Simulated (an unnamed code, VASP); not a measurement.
**BaS in two plane-wave programs**

Aim: how closely do two programs agree when they are given the same cell, functional and k mesh? The cell comes out of the VASP series on this material, whose earlier steps may have relaxed, scaled or displaced it; both programs get it as it stands.

Main program and level: unnamed code; plane waves, with VASP 6.6.1 beside it; relaxation of cell and atoms at LDA.

### 1. Set-up

Symmetry: Fm-3m, No. 225, cubic system. The conventional cell has a = 6.303 Å, b = 6.303 Å, c = 6.303 Å, α = 90.00°, β = 90.00°, γ = 90.00°. Nearest to Ba lie 6 S at 3.15 Å. Nearest to S lie 6 Ba at 3.15 Å. Farther neighbours and most contacts between anions are not listed.

### 2. The unnamed code: relaxation of cell and atoms, LDA

The unnamed code runs on its default PAW (the set named soft_2) files.

The relaxed volume is the usual yardstick between codes: its relative difference is about their pressure difference at one cell divided by the bulk modulus.

The input, input.yaml:

```yaml
crystal:
  lattice:
    - [0.0, 3.1513389338, 3.1513389338]
    - [3.1513389338, 0.0, 3.1513389338]
    - [3.1513389338, 3.1513389338, 0.0]
  atoms:
    - { symbol: Ba, position: [0.0, 0.0, 0.0] }
    - { symbol: S, position: [0.5, 0.5, 0.5] }
hamiltonian:
  xc: lda
  pseudopotentials: { kind: paw }
kpoints:
  mp_grid: { grid: [6, 6, 6] }
scf:
  occupations: { method: gaussian, width: 0.03 }
relax:
  f_tol: 0.01
  max_steps: 60
  cell: { stress_tol: 0.05 }
output:
  forces: true
  stress: true
```

Command:

```sh
$ dft run input.yaml --threads 4 --pin off --max-ram 9216MiB --backend cpu --events-out ev --progress --plain --runs-dir out
```

Numbers of over 12 decimals in the logs are rounded to 6 here.

Output:

```text
Engine: dft, aarch64-unknown-linux-gnu
Pseudopotentials: kind: paw
Pseudopotential: Ba, paw, valence charge 10, recommended cutoff 420 eV (normal), Ba.paw
Pseudopotential: S, paw, valence charge 6, recommended cutoff 420 eV (normal), S.paw
Functional definition: SPW92
  exchange = slater_x
  correlation = pw_c
Crystal: 2 atoms, lattice volume = 62.591 Å³
Basis set: ecut = 420 eV, 1243 PW (Γ)
Bands: 12, of which v1, the nominal top of the filled ones, is band 8 counted from 1 (7 counted from 0)
Symmetry: 48 space group operations
Space group: Fm-3m (ITA 225), of the structure as read, at distance tolerance 4.0e-5 Å
k-points: 16 of 216
Non-local potential: Ba, projectors of the file, l = 0: 3, l = 1: 2, l = 2: 2, l = 3: 2
Non-local potential: S, projectors of the file, l = 0: 2, l = 1: 2, l = 2: 2
PAW form: soft (Blöchl's): semilocal exchange-correlation on the pseudo side does not see the compensation charge
PAW frozen core: Ba, regenerated for the run's functional, and the local potential with it (the file was generated under x = pbe(κ = 0.804, μ = 0.219515), c = pbe(β = 0.066725))
PAW frozen core: S, regenerated for the run's functional, and the local potential with it (the file was generated under x = pbe(κ = 0.804, μ = 0.219515), c = pbe(β = 0.066725))
PAW one-centre angular grid: Ba, 194 points (default); XC on 64 Gauss nodes
PAW one-centre angular grid: S, 110 points (default); XC on 64 Gauss nodes
Initial density: superposition of atomic densities (neutral atoms: chi_scale 0, normalization atom), corrected by the library's trained network
Initial wavefunctions: pseudopotential atomic-orbital guess
Functional: x = slater, c = lda
SCF iter   1: F=—  HF=-6653.466243 eV  |F-HF|=—  |Δ(HF+E_count)|=         —  Δρ=5.42e-3  dr2=3.05e-2  ethr=1.77e-3  ⟨swp⟩=9.4  Hψ=1578  notcnv=0
preconditioner: auto → none  [insulator: Δε(μ)=1.805 eV  Ē_g=11.833 eV  σ=0.030 eV  W_gap=1.00  n_scr=14 (ndim 8)  ℏωp=17.6 eV  f_vac=0.000  D(μ)=0.00/eV (n_scr^D=0)  ε∞_Penn≈3.2]
SCF iter   2: F=—  HF=-6653.457751 eV  |F-HF|=—  |Δ(HF+E_count)|=   8.49e-3  Δρ=2.65e-3  dr2=3.78e-3  ethr=1.91e-4  ⟨swp⟩=3.1  Hψ=492  notcnv=0
SCF iter   3: F=—  HF=-6653.456648 eV  |F-HF|=—  |Δ(HF+E_count)|=   1.10e-3  Δρ=1.17e-3  dr2=5.81e-4  ethr=2.36e-5  ⟨swp⟩=2.0  Hψ=292  notcnv=0
SCF iter   4: F=—  HF=-6653.456514 eV  |F-HF|=—  |Δ(HF+E_count)|=   1.34e-4  Δρ=2.64e-4  dr2=2.22e-5  ethr=3.63e-6  ⟨swp⟩=1.0  Hψ=192  notcnv=0
SCF iter   5: F=—  HF=-6653.456510 eV  |F-HF|=—  |Δ(HF+E_count)|=   4.64e-6  Δρ=3.87e-5  dr2=4.82e-7  ethr=1.39e-7  ⟨swp⟩=1.9  Hψ=261  notcnv=0
SCF iter   6: F=-6653.456509 eV  HF=-6653.456509 eV  |F-HF|=2.95e-8  |Δ(HF+E_count)|=   8.12e-8  Δρ=6.25e-6  dr2=4.38e-8  ethr=6.25e-10  ⟨swp⟩=5.0  Hψ=732  notcnv=0
SCF 1 converged in 6 iterations: F = -6653.456509 eV  dr2 = 4.38e-8
  greatest PAW one-centre occupation: 0.956 electrons in one spin orbital (limit 2), on the Ba atom at site 0 (counted from 0), in its partial waves of l = 0
relax step   1: F+E_penalty+E_count = -6653.45650946 eV  Δ(F+E_penalty+E_count) = +0.000e0 eV  max|allowed force component| = 2.827e-30 eV/Å  Δτ_max = 0.0000 Å  P = -0.732 GPa  Ω = 62.591 Å³  (6 SCF iters, dr2 threshold 1.00e-7 eV, accepted)
[...]
relax step   2: F+E_penalty+E_count = -6653.45826492 eV  Δ(F+E_penalty+E_count) = -1.755e-3 eV  max|allowed force component| = 6.245e-31 eV/Å  Δτ_max = 0.0000 Å  P = +0.338 GPa  Ω = 61.265 Å³  energy of the carried Pulay correction = +3.536e-5 eV  (5 SCF iters, dr2 threshold 2.00e-7 eV, accepted)
[...]
relax step   3: F+E_penalty+E_count = -6653.45867449 eV  Δ(F+E_penalty+E_count) = -4.096e-4 eV  max|allowed force component| = 9.039e-31 eV/Å  Δτ_max = 0.0000 Å  P = -0.009 GPa  Ω = 61.678 Å³  energy of the carried Pulay correction = +2.428e-5 eV  (4 SCF iters, dr2 threshold 2.00e-7 eV, accepted)
[...]
relax step   4: F+E_penalty+E_count = -6653.45865149 eV  Δ(F+E_penalty+E_count) = +2.300e-5 eV  max|allowed force component| = 9.532e-31 eV/Å  Δτ_max = 0.0000 Å  P = -0.009 GPa  Ω = 61.678 Å³  stress off target by 9.01e-3 GPa  SCF on the basis re-selected at this cell (its energy is not comparable with the rows above)  (6 SCF iters)
basis re-selected at this cell: Δ(F+E_penalty+E_count) = +2.300e-5 eV, ΔP = -0.000 GPa vs the last step (what re-selecting the basis moved, of the pressure what is left beyond the Pulay correction that the steps carried, after the strain that the cell walked since its last selection, with what the two solves' SCF thresholds leave and, on support functions, any second-order correction that the steps lacked; it is no m [...]
SCF converged after 6 iterations
Free energy (F): -6653.458651 eV
Harris-Foulkes:  -6653.458651 eV  (|F-HF|=0.00e0)
Internal energy: -6653.458651 eV  (E = F + TS)
E sigma→0 (E₀):  -6653.458651 eV
Fermi energy:    7.026359 eV
--- Per-component energies (eV) ---
  E_band       = -45.553594
  E_kinetic    = 277.888827
  E_local      = -384.946745  (includes V_loc(G=0)·N_el)
  E_nonlocal   = 89.445085
  E_hartree    = 120.962074
  E_xc         = -264.774014
  E_vxc        = -225.682946  (∫ρ·V_xc dr)
  E_paw        = -5626.554297  (= ΣΔE_a)
  E_vpaw       = -44.181950  (= ΣTr[D̂ρ^β])
  E_aug_tail   = -0.000001  (compensation charges beyond the density's cutoff)
  E_ewald      = -865.915294
  E_core_change = 0.435713  (= ΣΔE_core)
  E_smearing   = -0.000000  (= −TS)
  E_closure    = 0.000000  (closes the sum)
  Σ components = -6653.458651   (vs F -6653.458651, Δ=0.00e0)
--- Forces (eV/Å), atoms counted from 1 ---
  atom   1  Ba    -0.00000000    -0.00000000    -0.00000000
  atom   2  S      0.00000000    -0.00000000     0.00000000
  max |Σ_I F_I| component: 7.23e-31 eV/Å
--- Stress (GPa, compression-positive) ---
       -0.009005      -0.000000      -0.000000
       -0.000000      -0.009005      -0.000000
        0.000000      -0.000000      -0.009005
  P = ⅓ Tr σ = -0.0090 GPa (-0.090 kbar)
--- Relaxed structure (3 steps of the walk, 3 accepted, 1 SCFs on fresh bases) ---
  F+E_penalty+E_count = -6653.45865149 eV   max|allowed force component| = 9.532e-31 eV/Å   (the final SCF, on the basis selected at the relaxed cell)
  cell:  # Å, volume = 61.6776 Å³
    - [0, 3.135926, 3.135926]
    - [3.135926, 0, 3.135926]
    - [3.135926, 3.135926, 0]
  atoms:
    - { symbol: Ba, position: [0, 0, 0] }
    - { symbol: S, position: [0.5, 0.5, 0.5] }
```

It took 1.3 s on 4 threads of Arm Neoverse V1, shared host; peak memory 0.32 GiB.

### 3. VASP: relaxation of cell and atoms, LDA

The same cell, functional (in two slightly different forms), mesh and smearing now go to VASP, with its own data sets and cutoff.

Lines of VASP's logs that name or quote its potential files are left out.

The input, INCAR:

```
SYSTEM = BaS
PREC = Accurate
ENCUT = 450
EDIFF = 1E-06
NELM = 100
ISMEAR = 0
SIGMA = 0.03
LREAL = .FALSE.
ALGO = Normal
GGA = CA
NBANDS = 14
LORBIT = 11
LWAVE = .FALSE.
LCHARG = .FALSE.
KPAR = 2
IBRION = 2
NSW = 50
ISIF = 3
EDIFFG = -0.01
```

The input, POSCAR:

```
BaS
1.0
    0.0000000000      3.1513389338      3.1513389338
    3.1513389338      0.0000000000      3.1513389338
    3.1513389338      3.1513389338      0.0000000000
Ba S
1 1
Direct
    0.0000000000      0.0000000000      0.0000000000
    0.5000000000      0.5000000000      0.5000000000
```

The input, KPOINTS:

```
Automatic mesh
0
Gamma
6 6 6
0 0 0
```

Potentials, in the order of the species: Ba_sv and S (LDA family, release 64).

Command:

```sh
$ mpirun -np 2 vasp_std
```

Output:

```text
[banner, memory and clock lines left out]
running    2 mpi-ranks, on    1 nodes
 distrk:  each k-point on    1 cores,    2 groups
 distr:  one band on    1 cores,    1 groups

 POSCAR found type information on POSCAR BaS
 POSCAR found :  2 types and       2 ions
 LDA part: xc-table for (Slater(with rela. corr.)+CA(PZ))
 , standard interpolation
 POSCAR, INCAR and KPOINTS ok, starting setup
 FFT: planning ... GRIDC
 FFT: planning ... GRID_SOFT
 FFT: planning ... GRID
 WAVECAR not read
 entering main loop
       N       E                     dE             d eps       ncg     rms          rms(c)
DAV:   1     0.761529617984E+02    0.76153E+02   -0.65008E+03   448   0.898E+02
DAV:   2    -0.734208538051E+01   -0.83495E+02   -0.76803E+02   580   0.170E+02
DAV:   3    -0.116056805372E+02   -0.42636E+01   -0.42244E+01   626   0.406E+01
DAV:   4    -0.116906166189E+02   -0.84936E-01   -0.84906E-01   556   0.554E+00
DAV:   5    -0.116920166214E+02   -0.14000E-02   -0.14000E-02   664   0.576E-01    0.513E+00
DAV:   6    -0.112024452860E+02    0.48957E+00   -0.78327E-01   520   0.514E+00    0.359E+00
DAV:   7    -0.111794930081E+02    0.22952E-01   -0.15753E-01   578   0.216E+00    0.200E+00
DAV:   8    -0.111750869934E+02    0.44060E-02   -0.20144E-02   508   0.851E-01    0.176E-01
DAV:   9    -0.111741786688E+02    0.90832E-03   -0.30224E-03   526   0.337E-01    0.134E-01
DAV:  10    -0.111743388336E+02   -0.16016E-03   -0.25486E-04   520   0.117E-01    0.301E-02
DAV:  11    -0.111743215182E+02    0.17315E-04   -0.63392E-05   556   0.473E-02    0.153E-02
DAV:  12    -0.111743222433E+02   -0.72512E-06   -0.55032E-06   510   0.140E-02
   1 F= -.11174322E+02 E0= -.11174322E+02  d E =-.111743E+02
 curvature:   0.00 expect dE= 0.000E+00 dE for cont linesearch  0.000E+00
 trial: gam= 0.00000 g(F)=  0.184E-60 g(S)=  0.554E-07 ort = 0.000E+00 (trialstep = 0.100E+01)
 search vector abs. value=  0.555E-07
 reached required accuracy - stopping structural energy minimisation
```

Parts of OUTCAR (step 3):

```text
ion  position               nearest neighbor table
   1  0.000  0.000  0.000-   2 3.15   2 3.15   2 3.15   2 3.15   2 3.15   2 3.15
   2  0.500  0.500  0.500-   1 3.15   1 3.15   1 3.15   1 3.15   1 3.15   1 3.15

  LATTYP: Found a face centered cubic cell.
 ALAT       =     6.3026778676

 Subroutine GETGRP returns: Found 48 space group operations
 (whereof 48 operations were pure point group operations)

The static configuration has the point symmetry O_h .

 Found     16 irreducible k-points:

   k-points           NKPTS =     16   k-points in BZ     NKDIM =     16   number of bands    NBANDS=     14

   dimension x,y,z NGX =    32 NGY =   32 NGZ =   32
   dimension x,y,z NGXF=    64 NGYF=   64 NGZF=   64

   ENCUT  =  450.0 eV  33.07 Ry    5.75 a.u.   7.71  7.71  7.71*2*pi/ulx,y,z

   NELECT =      16.0000    total number of electrons

 k-points in reciprocal lattice and weights: Automatic mesh
   0.00000000  0.00000000  0.00000000       0.005
   0.16666667  0.00000000  0.00000000       0.037
   0.33333333  0.00000000  0.00000000       0.037
   0.50000000  0.00000000  0.00000000       0.019
   0.16666667  0.16666667  0.00000000       0.028
   0.33333333  0.16666667  0.00000000       0.111
   0.50000000  0.16666667  0.00000000       0.111
  -0.33333333  0.16666667  0.00000000       0.111
  -0.16666667  0.16666667  0.00000000       0.056
[...]
-0.33333333  0.33333333  0.16666667       0.111
  -0.33333333  0.50000000  0.16666667       0.056

 average (electrostatic) potential at core
       1 -35.7086       2 -88.1574

 E-fermi :   1.6690

 k-point     1 :       0.0000    0.0000    0.0000
  band No.  band energies     occupation
    ...
      4      -9.4913      2.00000
      5      -8.9197      2.00000
      6       1.4589      2.00000
      7       1.4589      2.00000
      8       1.4589      2.00000
      9       4.9679      0.00000
     10       5.1590      0.00000
     11       5.1590      0.00000
     12       5.1590      0.00000
     13       6.1880      0.00000
    ...

 k-point     2 :       0.1667    0.0000    0.0000
  band No.  band energies     occupation
    ...
      4      -9.5029      2.00000
      5      -8.3205      2.00000
      6       0.7389      2.00000
      7       1.0740      2.00000
      8       1.0740      2.00000
      9       5.2044      0.00000
     10       5.5926      0.00000
     11       5.5926      0.00000
     12       6.0007      0.00000
     13       7.0296      0.00000
    ...

 k-point     3 :       0.3333    0.0000    0.0000
  band No.  band energies     occupation
    ...
      4      -9.5256      2.00000
      5      -7.7010      2.00000
      6      -0.2514      2.00000
      7       0.4961      2.00000
      8       0.4961      2.00000
      9       5.7912      0.00000
     10       6.7503      0.00000
     11       6.7503      0.00000
     12       7.5050      0.00000
     13       8.9016      0.00000
    ...

  Total       -0.0008749     -0.0008749     -0.0008749      0.0000000      0.0000000     -0.0000000
  in kB       -0.0223955     -0.0223955     -0.0223955      0.0000000      0.0000000     -0.0000000
  external PRESSURE =      -0.0223955 kB  Pullay stress =       0.0000000 kB

  energy-cutoff  :      450.00
  volume of cell :       62.59
      direct lattice vectors                 reciprocal lattice vectors
     0.000000000  3.151338934  3.151338934    -0.158662718  0.158662718  0.158662718
     3.151338934  0.000000000  3.151338934     0.158662718 -0.158662718  0.158662718
     3.151338934  3.151338934  0.000000000     0.158662718  0.158662718 -0.158662718

 POSITION                                       TOTAL-FORCE (eV/Angst)
 -----------------------------------------------------------------------------------
      0.00000      0.00000      0.00000         0.000000     -0.000000     -0.000000
      3.15134      3.15134      3.15134        -0.000000      0.000000      0.000000
 -----------------------------------------------------------------------------------
    total drift:                                0.000000     -0.000000     -0.000000

  FREE ENERGIE OF THE ION-ELECTRON SYSTEM (eV)
  ---------------------------------------------------
  free  energy   TOTEN  =       -11.1743222433 eV

  energy  without entropy=      -11.1743222433  energy(sigma->0) =      -11.17432224

 reached required accuracy - stopping structural energy minimisation

 total charge
# of ion       s       p       d       tot
------------------------------------------
    1        2.012   5.608   0.308   7.928
    2        1.323   2.420   0.000   3.743
--------------------------------------------------
tot          3.335   8.027   0.308  11.671

[... 3 further parts left out ...]
```

CONTCAR:

```
BaS
   1.00000000000000
     0.0000000000000000    3.1513389338000000    3.1513389338000000
     3.1513389338000000    0.0000000000000000    3.1513389338000000
     3.1513389338000000    3.1513389338000000    0.0000000000000000
  Ba              S
     1     1
Direct
     0.0000000000000000    0.0000000000000000    0.0000000000000000
     0.5000000000000000    0.5000000000000000    0.5000000000000000
```

Harder data sets than Ba_sv exist (the GW ones), and pressures, volumes and forces can shift noticeably with them. The run keeps the 48 symmetry operations of its start, so it cannot find a distortion of lower symmetry.

### 4. Differences

Known differences besides the PAW data sets themselves: the two LDA forms differ slightly; both relaxations stop at a tolerance, which leaves soft axes loose, and VASP keeps its plane-wave basis; the cutoff is 420 eV in the unnamed code and 450 eV in VASP; the unnamed code makes its cores anew for this functional, VASP keeps those of its LDA data sets; the unnamed code adds a Pulay correction to the stress that steers its cell, VASP none. Total energies have different zeros and are not compared.

The two programs side by side:

| quantity | unnamed code | VASP | difference |
| --- | --- | --- | --- |
| volume (Å³) | 61.68 | 62.59 | -1.46 % |
| edge a after relaxation, in the typed setting (Å) | 4.435 | 4.457 | -0.49 % |

The walks stopped with -0.01 GPa left in the unnamed code and 0.00 GPa in VASP; each walk ends within a tolerance, so the volume difference is uncertain by about these residues over the bulk modulus, most in soft cells.

A further unnamed-code single point at VASP's end cell gives -0.73 GPa where VASP has 0.00 GPa.

### 5. Outcome

| Property | Result |
| --- | --- |
| difference in volume (relaxation of cell and atoms, LDA) | -1.5 % |

**Reading.** The difference in volume is -1.5 % (relaxation of cell and atoms, LDA), beyond the 1.2 % picked in this series as the mark of a large difference, as far as the stopping tolerances let one tell. A pressure difference of -0.73 GPa at VASP's end cell goes with -1.5 % of volume. Differences of this kind measure data sets and numerical settings, not the functional's error against experiment.

[Lines on the potential files, build, host, timing and source positions are cut from VASP's logs without a mark.]

[Logs are printed without paths, hosts, clocks, repeated set-up lines and the standing remarks that a program may print on its own settings, such as how far it seeks lower states.]

[Hosts, paths, dates, database ids (printed as entryN), source tags and the programs' standing remarks are cut or masked in the printed files.]
